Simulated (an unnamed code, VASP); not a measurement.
**SnAs: VASP beside the unnamed code**

One calculation is typed for both programs; each brings its own data sets. How far apart do they land? The cell is taken from a series of runs on this material, whose earlier steps may have relaxed, scaled, displaced or heated it; both programs get it as it stands.

Calculated with the unnamed code; plane waves, with VASP 6.6.1 beside it; RPBE.

**1. The structure**

The structure is cubic, space group Fm-3m (No. 225). The conventional cell has a = 5.854 Å, b = 5.854 Å, c = 5.854 Å, α = 90.00°, β = 90.00°, γ = 90.00°. Sn has 6 As at 2.93 Å nearest. As has 6 Sn at 2.93 Å nearest. Farther neighbours are not listed.

Coordinates:

```cif
data_structure
_symmetry_space_group_name_H-M 'Fm-3m'
_symmetry_Int_Tables_number 225
_cell_length_a 5.8535
_cell_length_b 5.8535
_cell_length_c 5.8535
_cell_angle_alpha 90.000
_cell_angle_beta 90.000
_cell_angle_gamma 90.000
_cell_volume 200.56
loop_
_atom_site_label
_atom_site_type_symbol
_atom_site_symmetry_multiplicity
_atom_site_Wyckoff_symbol
_atom_site_fract_x
_atom_site_fract_y
_atom_site_fract_z
_atom_site_occupancy
Sn1 Sn 4 a 0.00000 0.00000 0.00000 1
As1 As 4 b 0.50000 0.00000 0.00000 1
```

**2. VASP: zone-centre phonons, RPBE**

Second derivatives magnify differences that forces hide, and they need a tight electronic threshold.

Lines of VASP's logs that name or quote its potential files are left out.

Input file INCAR:

```
SYSTEM = SnAs
PREC = Accurate
ENCUT = 500
EDIFF = 1E-08
NELM = 120
ISMEAR = 1
SIGMA = 0.15
LREAL = .FALSE.
ALGO = Normal
GGA = RP
NBANDS = 15
LORBIT = 11
LWAVE = .FALSE.
LCHARG = .FALSE.
ISIF = 2
IBRION = 8
LASPH = .TRUE.
GGA_COMPAT = .FALSE.
KPAR = 2
```

Input file POSCAR:

```
SnAs
1.0
    0.0000000000      2.9267533902      2.9267533902
    2.9267533902      0.0000000000      2.9267533902
    2.9267533902      2.9267533902      0.0000000000
Sn As
1 1
Direct
    0.0000000000      0.0000000000      0.0000000000
    0.5000000000      0.5000000000      0.5000000000
```

Input file KPOINTS:

```
Automatic mesh
0
Gamma
12 12 12
0 0 0
```

The projector-augmented-wave data sets are Sn_d and As (PBE family, release 64).

Started as:

```sh
$ mpirun -np 2 vasp_std
```

Numbers of over 12 decimals in the logs are rounded to 6 here.

What it wrote:

```text
[banner, memory and clock lines left out]
running    2 mpi-ranks, on    1 nodes
 distrk:  each k-point on    1 cores,    2 groups
 distr:  one band on    1 cores,    1 groups

 POSCAR found type information on POSCAR SnAs
 POSCAR found :  2 types and       2 ions
|                                                                             |
|               ----> ADVICE to this user running VASP <----                  |
|                                                                             |
|     You enforced a specific xc type in the INCAR file but a different       |
|     [... a line on the potential file left out ...]
|     I HOPE YOU KNOW WHAT YOU ARE DOING!                                     |
|                                                                             |

 LDA part: xc-table for (Slater+PW92), standard interpolation
 POSCAR, INCAR and KPOINTS ok, starting setup
 FFT: planning ... GRIDC
 FFT: planning ... GRID_SOFT
 FFT: planning ... GRID
 WAVECAR not read
 entering main loop
       N       E                     dE             d eps       ncg     rms          rms(c)
DAV:   1     0.115012211026E+03    0.11501E+03   -0.89426E+03  2188   0.147E+03
DAV:   2     0.103714519842E+01   -0.11398E+03   -0.11117E+03  2384   0.363E+02
DAV:   3    -0.778173157137E+01   -0.88189E+01   -0.87501E+01  2741   0.873E+01
DAV:   4    -0.798163300417E+01   -0.19990E+00   -0.19986E+00  2475   0.144E+01
DAV:   5    -0.798887409724E+01   -0.72411E-02   -0.72410E-02  3218   0.255E+00    0.254E+00
DAV:   6    -0.790112222093E+01    0.87752E-01   -0.19891E-01  3237   0.415E+00    0.150E+00
DAV:   7    -0.790133794089E+01   -0.21572E-03   -0.50071E-02  2797   0.152E+00    0.542E-01
DAV:   8    -0.790336458681E+01   -0.20266E-02   -0.50663E-03  2468   0.728E-01    0.676E-02
DAV:   9    -0.790356930223E+01   -0.20472E-03   -0.43742E-04  2826   0.235E-01    0.592E-02
DAV:  10    -0.790358170928E+01   -0.12407E-04   -0.34161E-05  2447   0.454E-02    0.274E-02
DAV:  11    -0.790358959357E+01   -0.78843E-05   -0.21391E-05  2720   0.408E-02    0.669E-03
DAV:  12    -0.790358963801E+01   -0.44435E-07   -0.39214E-06  2538   0.156E-02    0.472E-03
DAV:  13    -0.790358946229E+01    0.17572E-06   -0.34501E-07  3204   0.714E-03    0.164E-03
DAV:  14    -0.790358960898E+01   -0.14669E-06   -0.37361E-08  2496   0.121E-03    0.495E-04
DAV:  15    -0.790358963276E+01   -0.23776E-07   -0.84320E-10  1682   0.203E-04    0.283E-04
DAV:  16    -0.790358968676E+01   -0.54001E-07   -0.14687E-09  1479   0.387E-04    0.208E-05
DAV:  17    -0.790358968691E+01   -0.14916E-09   -0.18482E-10  1402   0.105E-04
   1 F= -.79035897E+01 E0= -.79036971E+01  d E =0.322245E-03
 Linear response reoptimize wavefunctions to high precision
DAV:   1    -0.790358968592E+01    0.99089E-09   -0.22017E-11  1514   0.507E-05
DAV:   2    -0.790358968594E+01   -0.22737E-10   -0.56643E-12  1374   0.240E-05
 Linear response DOF=           2
 Linear response progress:
  Degree of freedom:   1/  2
       N       E                     dE             d eps       ncg     rms          rms(c)
RMM:   1    -0.212195032778E+00   -0.21220E+00    0.45105E-01  5900   0.117E+01
RMM:   2    -0.217778209781E+00   -0.55832E-02   -0.12136E-02  8621   0.952E-01    0.548E-02
RMM:   3    -0.217691207645E+00    0.87002E-04   -0.96928E-04  9225   0.262E-01    0.283E-02
RMM:   4    -0.217451137471E+00    0.24007E-03   -0.71221E-05  9364   0.760E-02    0.127E-02
RMM:   5    -0.217324636080E+00    0.12650E-03   -0.12364E-05  9093   0.289E-02    0.354E-03
RMM:   6    -0.217320720512E+00    0.39156E-05   -0.19892E-06  9793   0.939E-03    0.174E-03
RMM:   7    -0.217323391846E+00   -0.26713E-05   -0.49373E-07  9665   0.352E-03    0.481E-04
RMM:   8    -0.217323729187E+00   -0.33734E-06    0.27522E-07  9551   0.143E-03    0.822E-05
RMM:   9    -0.217323526729E+00    0.20246E-06    0.12988E-06  9825   0.668E-04    0.405E-05
RMM:  10    -0.217322975313E+00    0.55142E-06    0.17708E-06 10391   0.318E-04    0.178E-05
RMM:  11    -0.217322809070E+00    0.16624E-06    0.98257E-07 10132   0.165E-04    0.165E-05
RMM:  12    -0.217322519566E+00    0.28950E-06    0.49337E-07  9577   0.103E-04    0.103E-05
RMM:  13    -0.217322653535E+00   -0.13397E-06    0.25498E-07  9395   0.596E-05    0.522E-06
RMM:  14    -0.217322582576E+00    0.70960E-07    0.14115E-07  9214   0.360E-05    0.136E-06
RMM:  15    -0.217322563531E+00    0.19045E-07    0.62875E-08  8976   0.244E-05    0.787E-07
RMM:  16    -0.217322564487E+00   -0.95620E-09    0.37198E-08  6102   0.184E-05    0.807E-07
 first order change of Fermi-energy  -0.44988E-03
 force on displaced ion       1 direction 1 :  -0.810   0.000   0.000
 Linear response progress:
  Degree of freedom:   2/  2
       N       E                     dE             d eps       ncg     rms          rms(c)
RMM:   1    -0.420897154491E-01   -0.42090E-01    0.75928E-02 10213   0.959E-01
RMM:   2    -0.430034881384E-01   -0.91377E-03   -0.15043E-03  8943   0.198E-01    0.580E-02
RMM:   3    -0.431863677309E-01   -0.18288E-03   -0.98062E-05  9227   0.527E-02    0.338E-02
RMM:   4    -0.434991179215E-01   -0.31275E-03   -0.25784E-05  8947   0.353E-02    0.592E-03
RMM:   5    -0.435519534243E-01   -0.52836E-04   -0.24135E-06  9134   0.114E-02    0.237E-03
RMM:   6    -0.435376638357E-01    0.14290E-04   -0.10079E-07  9304   0.250E-03    0.119E-03
RMM:   7    -0.435320368577E-01    0.56270E-05   -0.26115E-08  9010   0.111E-03    0.242E-04
RMM:   8    -0.435333463527E-01   -0.13095E-05   -0.72408E-09  9481   0.254E-04    0.624E-05
RMM:   9    -0.435333138031E-01    0.32550E-07    0.35629E-08  9285   0.104E-04    0.166E-05
RMM:  10    -0.435333502024E-01   -0.36399E-07   -0.48108E-08 10009   0.291E-05    0.124E-05
RMM:  11    -0.435334087363E-01   -0.58534E-07   -0.19961E-08  9019   0.168E-05    0.847E-07
RMM:  12    -0.435334125607E-01   -0.38244E-08   -0.80049E-09  8367   0.791E-06    0.438E-07
 first order change of Fermi-energy   0.95391E-03
 force on displaced ion       2 direction 1 :  -0.800   0.000   0.000
 Linear response finished
```

Parts of OUTCAR (step 2):

```text
ion  position               nearest neighbor table
   1  0.000  0.000  0.000-   2 2.93   2 2.93   2 2.93   2 2.93   2 2.93   2 2.93
   2  0.500  0.500  0.500-   1 2.93   1 2.93   1 2.93   1 2.93   1 2.93   1 2.93

  LATTYP: Found a face centered cubic cell.
 ALAT       =     5.8535067804

 Subroutine GETGRP returns: Found 48 space group operations
 (whereof 48 operations were pure point group operations)

The static configuration has the point symmetry O_h .

 Found     72 irreducible k-points:

   k-points           NKPTS =     72   k-points in BZ     NKDIM =     72   number of bands    NBANDS=     15

   dimension x,y,z NGX =    30 NGY =   30 NGZ =   30
   dimension x,y,z NGXF=    60 NGYF=   60 NGZF=   60

   ENCUT  =  500.0 eV  36.75 Ry    6.06 a.u.   7.55  7.55  7.55*2*pi/ulx,y,z

   NELECT =      19.0000    total number of electrons

 k-points in reciprocal lattice and weights: Automatic mesh
   0.00000000  0.00000000  0.00000000       0.001
   0.08333333  0.00000000  0.00000000       0.005
   0.16666667  0.00000000  0.00000000       0.005
   0.25000000  0.00000000  0.00000000       0.005
   0.33333333  0.00000000  0.00000000       0.005
   0.41666667  0.00000000  0.00000000       0.005
   0.50000000  0.00000000  0.00000000       0.002
   0.08333333  0.08333333  0.00000000       0.003
   0.16666667  0.08333333  0.00000000       0.014
[...]
-0.33333333  0.50000000  0.16666667       0.007
  -0.25000000  0.50000000  0.25000000       0.003

 average (electrostatic) potential at core
       1-100.9513       2 -48.3914

  Total        0.0110832      0.0110832      0.0110832      0.0000000      0.0000000      0.0000000
  in kB        0.3541488      0.3541488      0.3541488      0.0000000      0.0000000      0.0000000
  external PRESSURE =       0.3541488 kB  Pullay stress =       0.0000000 kB

  energy-cutoff  :      500.00
  volume of cell :       50.14
      direct lattice vectors                 reciprocal lattice vectors
     0.000000000  2.926753390  2.926753390    -0.170837762  0.170837762  0.170837762
     2.926753390  0.000000000  2.926753390     0.170837762 -0.170837762  0.170837762
     2.926753390  2.926753390  0.000000000     0.170837762  0.170837762 -0.170837762

 POSITION                                       TOTAL-FORCE (eV/Angst)
 -----------------------------------------------------------------------------------
      0.00000      0.00000      0.00000         0.000000     -0.000000     -0.000000
      2.92675      2.92675      2.92675        -0.000000      0.000000      0.000000
 -----------------------------------------------------------------------------------
    total drift:                               -0.000000      0.000000      0.000000

 Eigenvectors and eigenvalues of the dynamical matrix
 ----------------------------------------------------

   1 f  =    2.068179 THz    12.994753 2PiTHz   68.987030 cm-1     8.553298 meV
             X         Y         Z           dx          dy          dz
      0.000000  0.000000  0.000000    -0.624278    0.000000    0.000000
      2.926753  2.926753  2.926753     0.781202    0.000000    0.000000

   2 f  =    2.068179 THz    12.994753 2PiTHz   68.987030 cm-1     8.553298 meV
             X         Y         Z           dx          dy          dz
      0.000000  0.000000  0.000000     0.000000   -0.624278    0.000000
      2.926753  2.926753  2.926753     0.000000    0.781202    0.000000

   3 f  =    2.068179 THz    12.994753 2PiTHz   68.987030 cm-1     8.553298 meV
             X         Y         Z           dx          dy          dz
      0.000000  0.000000  0.000000     0.000000    0.000000   -0.624278
      2.926753  2.926753  2.926753     0.000000    0.000000    0.781202

   4 f/i=    0.005928 THz     0.037244 2PiTHz    0.197723 cm-1     0.024515 meV
             X         Y         Z           dx          dy          dz
      0.000000  0.000000  0.000000     0.000000    0.781202    0.000000
      2.926753  2.926753  2.926753     0.000000    0.624278    0.000000

   5 f/i=    0.005928 THz     0.037244 2PiTHz    0.197723 cm-1     0.024515 meV
             X         Y         Z           dx          dy          dz
      0.000000  0.000000  0.000000    -0.781202    0.000000    0.000000
      2.926753  2.926753  2.926753    -0.624278    0.000000    0.000000

   6 f/i=    0.005928 THz     0.037244 2PiTHz    0.197723 cm-1     0.024515 meV
             X         Y         Z           dx          dy          dz
      0.000000  0.000000  0.000000     0.000000    0.000000    0.781202
      2.926753  2.926753  2.926753     0.000000    0.000000    0.624278

 ELASTIC MODULI CONTR FROM IONIC RELAXATION (kBar)
 Direction    XX          YY          ZZ          XY          YZ          ZX
 --------------------------------------------------------------------------------
 XX           0.0000      0.0000      0.0000      0.0000      0.0000      0.0000
 YY           0.0000      0.0000      0.0000      0.0000      0.0000      0.0000
 ZZ           0.0000      0.0000      0.0000      0.0000      0.0000      0.0000
 XY           0.0000      0.0000      0.0000      0.0000      0.0000      0.0000
 YZ           0.0000      0.0000      0.0000      0.0000      0.0000      0.0000
 ZX           0.0000      0.0000      0.0000      0.0000      0.0000      0.0000
 --------------------------------------------------------------------------------
```

This run has no spin polarisation. Its electron count is odd, so without a moment it is a metal by construction. The PAW data sets were made with PBE, which is usual practice but a small mismatch for other functionals.

(Part 1 of 2 ends here.)

[Lines on the potential files, build, host, timing and source positions are cut from VASP's logs without a mark.]

[Logs are printed without paths, hosts, clocks, repeated set-up lines and the standing remarks that a program may print on its own settings, such as how far it seeks lower states.]

[Hosts, paths, dates, database ids (printed as entryN), source tags and the programs' standing remarks are cut or masked in the printed files.]

[VASP runs that did not converge can be left out without a line of their own.]
